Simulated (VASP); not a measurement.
# Si3N4 (Nierite): NMR shieldings

Wanted: the shieldings and field gradients at the nuclei of Si3N4 (Nierite). The cell has space group P31c. The start is a cell from a database of measured crystal structures.

Main program and level: VASP 6.6.1; LDA; plane waves and PAW (Si, N), in the first sound run; inputs show where later runs differ.

### 1. Set-up

It takes space group P31c (No. 159, trigonal). Conventional cell: a = 7.765 Å, b = 7.765 Å, c = 5.628 Å, α = 90.00°, β = 90.00°, γ = 120.00°. Nearest to Si lie 4 N at 1.71 to 1.93 Å. Nearest to Si lie 4 N at 1.64 to 1.82 Å. Nearest to N lie 3 Si at 1.71 to 1.93 Å. Nearest to N lie 3 Si at 1.64 to 1.82 Å. N has 3 Si at 1.74 Å nearest. Nearest to N lie 3 Si at 1.72 Å. Farther neighbours and most contacts between anions are not listed.

### 2. Ground state

A ground-state run shows first whether the cell has a gap, which the next steps need; its size sets how fine their mesh has to be.

INCAR

```
SYSTEM = Si3N4
PREC = Accurate
ENCUT = 520
EDIFF = 1E-07
NELM = 100
ISMEAR = 0
SIGMA = 0.01
LREAL = Auto
ALGO = Fast
GGA = CA
LORBIT = 11
LWAVE = .FALSE.
LCHARG = .FALSE.
NCORE = 8
```

POSCAR

```
Si3N4
1.0
    7.7650000000      0.0000000000      0.0000000000
   -3.8825000000      6.7246872604      0.0000000000
    0.0000000000      0.0000000000      5.6275000000
Si N
12 16
Direct
    0.8342000000      0.0862000000      0.4832000000
    0.9138000000      0.7480000000      0.4832000000
    0.2520000000      0.1658000000      0.4832000000
    0.0862000000      0.8342000000      0.9832000000
    0.7480000000      0.9138000000      0.9832000000
    0.1658000000      0.2520000000      0.9832000000
    0.4894000000      0.5709000000      0.6904000000
    0.4291000000      0.9185000000      0.6904000000
    0.0815000000      0.5106000000      0.6904000000
    0.5709000000      0.4894000000      0.1904000000
    0.9185000000      0.4291000000      0.1904000000
    0.5106000000      0.0815000000      0.1904000000
    0.6908000000      0.0454000000      0.7300000000
    0.9546000000      0.6454000000      0.7300000000
    0.3546000000      0.3092000000      0.7300000000
    0.0454000000      0.6908000000      0.2300000000
    0.6454000000      0.9546000000      0.2300000000
    0.3092000000      0.3546000000      0.2300000000
    0.6512000000      0.6129000000      0.4780000000
    0.3871000000      0.0383000000      0.4780000000
    0.9617000000      0.3488000000      0.4780000000
    0.6129000000      0.6512000000      0.9780000000
    0.0383000000      0.3871000000      0.9780000000
    0.3488000000      0.9617000000      0.9780000000
    0.6666666667      0.3333333333      0.1340000000
    0.3333333333      0.6666666667      0.6340000000
    0.0000000000      0.0000000000      0.4710000000
    0.0000000000      0.0000000000      0.9710000000
```

KPOINTS

```
Automatic mesh
0
Gamma
3 3 4
0 0 0
```

The projector-augmented-wave data sets are Si and N (PBE family, release 64).

Run with:

```bash
> mpirun -np 8 vasp_std
```

What it wrote:

```text
[banner, memory and clock lines left out]
running    8 mpi-ranks, on    1 nodes
 distrk:  each k-point on    8 cores,    1 groups
 distr:  one band on    8 cores,    1 groups

 POSCAR found type information on POSCAR SiN
 POSCAR found :  2 types and      28 ions
|                                                                             |
|           W    W    AA    RRRRR   N    N  II  N    N   GGGG   !!!           |
|           W    W   A  A   R    R  NN   N  II  NN   N  G    G  !!!           |
|           W    W  A    A  R    R  N N  N  II  N N  N  G       !!!           |
|           W WW W  AAAAAA  RRRRR   N  N N  II  N  N N  G  GGG   !            |
|           WW  WW  A    A  R   R   N   NN  II  N   NN  G    G                |
|           W    W  A    A  R    R  N    N  II  N    N   GGGG   !!!           |
|                                                                             |
|     For optimal performance we recommend to set                             |
|       NCORE = 2 up to number-of-cores-per-socket                            |
|     NCORE specifies how many cores store one orbital (NPAR=cpu/NCORE).      |
|     This setting can greatly improve the performance of VASP for DFT.       |
|     The default, NCORE=1 might be grossly inefficient on modern             |
|     multi-core architectures or massively parallel machines. Do your        |
|     Unfortunately you need to use the default for GW and RPA                |
|     calculations (for HF NCORE is supported but not extensively tested      |
|     yet).                                                                   |
|                                                                             |

|                                                                             |
|               ----> ADVICE to this user running VASP <----                  |
|                                                                             |
|     You enforced a specific xc type in the INCAR file but a different       |
|     [... a line on the potential file left out ...]
|     I HOPE YOU KNOW WHAT YOU ARE DOING!                                     |
|                                                                             |

 LDA part: xc-table for (Slater(with rela. corr.)+CA(PZ))
 , standard interpolation
 POSCAR, INCAR and KPOINTS ok, starting setup
 FFT: planning ... GRIDC
 FFT: planning ... GRID_SOFT
 FFT: planning ... GRID
 WAVECAR not read
 entering main loop
       N       E                     dE             d eps       ncg     rms          rms(c)
DAV:   1     0.588157045300E+03    0.58816E+03   -0.63537E+04  1580   0.150E+03
DAV:   2    -0.225306495385E+03   -0.81346E+03   -0.78792E+03  1986   0.304E+02
DAV:   3    -0.277327717214E+03   -0.52021E+02   -0.51663E+02  1880   0.832E+01
DAV:   4    -0.278539101813E+03   -0.12114E+01   -0.12076E+01  2000   0.128E+01
DAV:   5    -0.278563295529E+03   -0.24194E-01   -0.24161E-01  1856   0.185E+00    0.379E+01
RMM:   6    -0.245394613544E+03    0.33169E+02   -0.11639E+02  1638   0.315E+01    0.169E+01
RMM:   7    -0.246590392679E+03   -0.11958E+01   -0.31427E+01  1830   0.184E+01    0.841E+00
RMM:   8    -0.246107372450E+03    0.48302E+00   -0.23776E+00  1783   0.629E+00    0.287E+00
RMM:   9    -0.246124270883E+03   -0.16898E-01   -0.57102E-01  1882   0.277E+00    0.118E+00
RMM:  10    -0.246100465860E+03    0.23805E-01   -0.37186E-01  1965   0.192E+00    0.407E-01
RMM:  11    -0.246105745748E+03   -0.52799E-02   -0.64352E-02  2057   0.748E-01    0.438E-01
RMM:  12    -0.246106300974E+03   -0.55523E-03   -0.50426E-02  1868   0.666E-01    0.288E-01
RMM:  13    -0.246103260290E+03    0.30407E-02   -0.75844E-03  1876   0.405E-01    0.989E-02
RMM:  14    -0.246103239263E+03    0.21027E-04   -0.26636E-03  1883   0.148E-01    0.282E-02
RMM:  15    -0.246103291984E+03   -0.52721E-04   -0.53318E-04  2036   0.735E-02    0.327E-02
RMM:  16    -0.246103275137E+03    0.16846E-04   -0.67242E-05  1886   0.321E-02    0.123E-02
RMM:  17    -0.246103274659E+03    0.47799E-06   -0.17341E-05  1924   0.147E-02    0.578E-03
RMM:  18    -0.246103275981E+03   -0.13221E-05   -0.50447E-06  2050   0.703E-03    0.895E-03
RMM:  19    -0.246103274720E+03    0.12619E-05   -0.27862E-06  1879   0.542E-03    0.304E-03
RMM:  20    -0.246103274628E+03    0.91972E-07   -0.14358E-06  1869   0.353E-03    0.260E-03
RMM:  21    -0.246103274646E+03   -0.18024E-07   -0.16140E-07  1257   0.149E-03
   1 F= -.24610327E+03 E0= -.24610327E+03  d E =-.342866E-27
```

The job ended after 63 s (8 MPI ranks of Intel Xeon Platinum 8259CL at 2.50GHz (Skylake/Cascade Lake), shared host; peak memory 1.1 GiB; 8.2 min of CPU time).

The logs omit lines about the potential files and the build; timing stands in the text.

Parts of OUTCAR (step 2):

```text
ion  position               nearest neighbor table
   1  0.834  0.086  0.483-  13 1.71  27 1.72  21 1.77  17 1.93  11 2.91   8 2.98   3 2.98   2 2.98
                            12 2.99   5 3.04   5 3.04   9 3.09
   2  0.914  0.748  0.483-  14 1.71  27 1.72  19 1.77  16 1.93  10 2.91   9 2.98   1 2.98   3 2.98
                            11 2.99   4 3.04   4 3.04   7 3.09
   3  0.252  0.166  0.483-  15 1.71  27 1.72  20 1.77  18 1.93  12 2.91   7 2.98   1 2.98   2 2.98
                            10 2.99   6 3.04   6 3.04   8 3.09
   4  0.086  0.834  0.983-  16 1.71  28 1.72  24 1.77  14 1.93   8 2.91  11 2.98   5 2.98   6 2.98
                             9 2.99   2 3.04   2 3.04  12 3.09
   5  0.748  0.914  0.983-  17 1.71  28 1.72  22 1.77  13 1.93   7 2.91  12 2.98   4 2.98   6 2.98
                             8 2.99   1 3.04   1 3.04  10 3.09
   6  0.166  0.252  0.983-  18 1.71  28 1.72  23 1.77  15 1.93   9 2.91  10 2.98   5 2.98   4 2.98
                             7 2.99   3 3.04   3 3.04  11 3.09
   7  0.489  0.571  0.690-  19 1.64  26 1.74  15 1.77  22 1.82   5 2.91   9 2.96   8 2.96   3 2.98
                             6 2.99  10 3.02  10 3.02   2 3.09
   8  0.429  0.919  0.690-  20 1.64  26 1.74  13 1.77  24 1.82   4 2.91   7 2.96   9 2.96   1 2.98
                             5 2.99  12 3.02  12 3.02   3 3.09
   9  0.081  0.511  0.690-  21 1.64  26 1.74  14 1.77  23 1.82   6 2.91   7 2.96   8 2.96   2 2.98
                             4 2.99  11 3.02  11 3.02   1 3.09
  10  0.571  0.489  0.190-  22 1.64  25 1.74  18 1.77  19 1.82   2 2.91  11 2.96  12 2.96   6 2.98
                             3 2.99   7 3.02   7 3.02   5 3.09
  11  0.919  0.429  0.190-  23 1.64  25 1.74  16 1.77  21 1.82   1 2.91  10 2.96  12 2.96   4 2.98
                             2 2.99   9 3.02   9 3.02   6 3.09
  12  0.511  0.081  0.190-  24 1.64  25 1.74  17 1.77  20 1.82   3 2.91  11 2.96  10 2.96   5 2.98
                             1 2.99   8 3.02   8 3.02   4 3.09
  13  0.691  0.045  0.730-   1 1.71   8 1.77   5 1.93
  14  0.955  0.645  0.730-   2 1.71   9 1.77   4 1.93
  15  0.355  0.309  0.730-   3 1.71   7 1.77   6 1.93
  16  0.045  0.691  0.230-   4 1.71  11 1.77   2 1.93
  17  0.645  0.955  0.230-   5 1.71  12 1.77   1 1.93
  18  0.309  0.355  0.230-   6 1.71  10 1.77   3 1.93
  19  0.651  0.613  0.478-   7 1.64   2 1.77  10 1.82
  20  0.387  0.038  0.478-   8 1.64   3 1.77  12 1.82
  21  0.962  0.349  0.478-   9 1.64   1 1.77  11 1.82
  22  0.613  0.651  0.978-  10 1.64   5 1.77   7 1.82
  23  0.038  0.387  0.978-  11 1.64   6 1.77   9 1.82
  24  0.349  0.962  0.978-  12 1.64   4 1.77   8 1.82
  25  0.667  0.333  0.134-  11 1.74  12 1.74  10 1.74
  26  0.333  0.667  0.634-   8 1.74   9 1.74   7 1.74
  27  0.000  0.000  0.471-   1 1.72   3 1.72   2 1.72
  28  0.000  0.000  0.971-   5 1.72   4 1.72   6 1.72

  LATTYP: Found a hexagonal cell.
 ALAT       =     7.7650000000
 C/A-ratio  =     0.7247263361

 Subroutine GETGRP returns: Found  6 space group operations
 (whereof  3 operations were pure point group operations)

The static configuration has the point symmetry C_3 .
 The point group associated with its full space group is C_3v.

 Found     10 irreducible k-points:

   k-points           NKPTS =     10   k-points in BZ     NKDIM =     10   number of bands    NBANDS=     79

   dimension x,y,z NGX =    60 NGY =   60 NGZ =   42
   dimension x,y,z NGXF=   120 NGYF=  120 NGZF=   84

   ENCUT  =  520.0 eV  38.22 Ry    6.18 a.u.  14.44 14.44 10.46*2*pi/ulx,y,z

   NELECT =     128.0000    total number of electrons

 k-points in reciprocal lattice and weights: Automatic mesh
   0.00000000  0.00000000  0.00000000       0.028
   0.33333333  0.00000000  0.00000000       0.167
   0.33333333  0.33333333  0.00000000       0.056
   0.00000000  0.00000000  0.25000000       0.056
   0.33333333  0.00000000  0.25000000       0.333
   0.33333333  0.33333333  0.25000000       0.056
  -0.33333333 -0.33333333  0.25000000       0.056
   0.00000000  0.00000000  0.50000000       0.028
   0.33333333  0.00000000  0.50000000       0.167
   0.33333333  0.33333333  0.50000000       0.056

 average (electrostatic) potential at core
       1 -82.3129       2 -82.3129       3 -82.3129       4 -82.3129       5 -82.3129
       6 -82.3129       7 -81.9679       8 -81.9679       9 -81.9679      10 -81.9679
      11 -81.9679      12 -81.9679      13 -60.8552      14 -60.8552      15 -60.8552
      16 -60.8552      17 -60.8552      18 -60.8552      19 -60.8223      20 -60.8223
      21 -60.8223      22 -60.8223      23 -60.8223      24 -60.8223      25 -60.9219
      26 -60.9219      27 -61.5219      28 -61.5219

 E-fermi :   6.1149

 k-point     1 :       0.0000    0.0000    0.0000
  band No.  band energies     occupation
    ...
     60       5.6043      2.00000
     61       5.6203      2.00000
     62       5.6203      2.00000
     63       5.9411      2.00000
     64       6.0411      2.00000
     65      10.0534      0.00000
     66      10.0534      0.00000
     67      10.5046      0.00000
     68      10.8825      0.00000
     69      10.8825      0.00000
    ...

 k-point     2 :       0.3333    0.0000    0.0000
  band No.  band energies     occupation
    ...
     60       5.5317      2.00000
     61       5.5867      2.00000
     62       5.6762      2.00000
     63       5.7668      2.00000
     64       5.8399      2.00000
     65      10.2181      0.00000
     66      10.4070      0.00000
     67      10.9235      0.00000
     68      11.0387      0.00000
     69      11.1366      0.00000
    ...

 k-point     3 :       0.3333    0.3333    0.0000
  band No.  band energies     occupation
    ...
     60       5.4480      2.00000
     61       5.4480      2.00000
     62       5.6418      2.00000
     63       5.6418      2.00000
     64       5.7698      2.00000
     65      10.4850      0.00000
     66      10.4850      0.00000
     67      10.9804      0.00000
     68      11.3258      0.00000
     69      11.3258      0.00000
    ...

  Total      -11.2775470    -11.2775470     -6.1181351      0.0000000      0.0000000     -0.0000000
  in kB      -61.4888222    -61.4888222    -33.3580448      0.0000000      0.0000000     -0.0000000
  external PRESSURE =     -52.1118964 kB  Pullay stress =       0.0000000 kB

  energy-cutoff  :      520.00
  volume of cell :      293.85
      direct lattice vectors                 reciprocal lattice vectors
     7.765000000  0.000000000  0.000000000     0.128783001  0.074352900  0.000000000
    -3.882500000  6.724687260  0.000000000     0.000000000  0.148705800  0.000000000
     0.000000000  0.000000000  5.627500000     0.000000000  0.000000000  0.177698801

 POSITION                                       TOTAL-FORCE (eV/Angst)
 -----------------------------------------------------------------------------------
      6.14289      0.57967      2.71921        -1.732376      0.107923     -0.988158
      4.19155      5.03007      2.71921         0.772724     -1.554243     -0.988158
      1.31306      1.11495      2.71921         0.959652      1.446320     -0.988158
     -2.56944      5.60973      5.53296         0.959652     -1.446320     -0.988158
      2.26039      6.14502      5.53296        -1.732376     -0.107923     -0.988158
      0.30905      1.69462      5.53296         0.772724      1.554243     -0.988158
      1.58367      3.83912      3.88523        -0.015496     -1.349867      2.129409
     -0.23411      6.17663      3.88523         1.176767      0.661514      2.129409
     -1.34956      3.43363      3.88523        -1.161271      0.688354      2.129409
      2.53294      3.29106      1.07148        -1.161271     -0.688354      2.129409
      5.46617      2.88556      1.07148        -0.015496      1.349867      2.129409
      3.64839      0.54806      1.07148         1.176767     -0.661514      2.129409
      5.18780      0.30530      4.10807         1.239056     -3.751648      2.021354
      4.90670      4.34011      4.10807         2.629494      2.948878      2.021354
      1.55300      2.07927      4.10807        -3.868551      0.802770      2.021354
     -2.32950      4.64541      1.29432        -3.868551     -0.802770      2.021354
      1.30530      6.41939      1.29432         1.239056      3.751648      2.021354
      1.02420      2.38457      1.29432         2.629494     -2.948878      2.021354
      2.67698      4.12156      2.68995         2.339318      0.728519     -3.634655
      2.85713      0.25756      2.68995        -1.800575      1.661649     -3.634655
      6.11338      2.34557      2.68995        -0.538743     -2.390168     -3.634655
      2.23088      4.37912      5.50370        -0.538743      2.390168     -3.634655
     -1.20552      2.60313      5.50370         2.339318     -0.728519     -3.634655
     -1.02537      6.46713      5.50370        -1.800575     -1.661649     -3.634655
      3.88250      2.24156      0.75409        -0.000000      0.000000      1.051383
     -0.00000      4.48312      3.56784        -0.000000      0.000000      1.051383
      0.00000      0.00000      2.65055        -0.000000      0.000000      0.364765
      0.00000      0.00000      5.46430        -0.000000      0.000000      0.364765
 -----------------------------------------------------------------------------------
    total drift:                               -0.000002     -0.000004      0.011117

  FREE ENERGIE OF THE ION-ELECTRON SYSTEM (eV)
  ---------------------------------------------------
  free  energy   TOTEN  =      -246.1032746456 eV

  energy  without entropy=     -246.1032746456  energy(sigma->0) =     -246.10327465

 total charge
# of ion       s       p       d       tot
------------------------------------------
    1        0.676   0.941   0.000   1.617
    2        0.676   0.941   0.000   1.617
    3        0.676   0.941   0.000   1.617
    4        0.676   0.941   0.000   1.617
    5        0.676   0.941   0.000   1.617
    6        0.676   0.941   0.000   1.617
    7        0.678   0.973   0.000   1.651
    8        0.678   0.973   0.000   1.651
    9        0.678   0.973   0.000   1.651
   10        0.678   0.973   0.000   1.651
   11        0.678   0.973   0.000   1.651
   12        0.678   0.973   0.000   1.651
   13        1.229   2.601   0.000   3.829
   14        1.229   2.601   0.000   3.829
   15        1.229   2.601   0.000   3.829
   16        1.229   2.601   0.000   3.829
   17        1.229   2.601   0.000   3.829
   18        1.229   2.601   0.000   3.829
   19        1.208   2.712   0.000   3.921
   20        1.208   2.712   0.000   3.921
   21        1.208   2.712   0.000   3.921
   22        1.208   2.712   0.000   3.921
   23        1.208   2.712   0.000   3.921
   24        1.208   2.712   0.000   3.921
   25        1.215   2.692   0.000   3.907
   26        1.215   2.692   0.000   3.907
   27        1.212   2.730   0.000   3.942
   28        1.212   2.730   0.000   3.942
--------------------------------------------------
tot         27.602  54.205   0.000  81.807

[... 3 further parts left out ...]
```

The gap is read on the k-mesh alone, so it is an upper bound where the band edges lie off the mesh. The PAW data sets were made with PBE, though LDA sets exist; this is a small mismatch.

This step gave:

| Item | Value |
| --- | --- |
| free energy (TOTEN) | -246.1033 eV |
| Fermi energy | 6.115 eV |
| pressure | -5.211 GPa |
| gap on the k-mesh | 4.012 eV |
| least direct gap on the k-mesh | 4.012 eV |

The cell has a gap of 4.01 eV on this mesh and a pressure of -5.2 GPa, which holds the misfit of the given cell and coordinates with this functional, and any error of cutoff, mesh and data sets. Forces of up to 4.4 eV/Å remain in these settings, so the given coordinates are far from this level's minimum.

(Continued in part 2 of 3.)

[Lines on the potential files, build, host, timing and source positions are cut from VASP's logs without a mark.]

[Logs are printed without paths, hosts, clocks, repeated set-up lines and the standing remarks that a program may print on its own settings, such as how far it seeks lower states.]

[Hosts, paths, dates, database ids (printed as entryN), source tags and the programs' standing remarks are cut or masked in the printed files.]
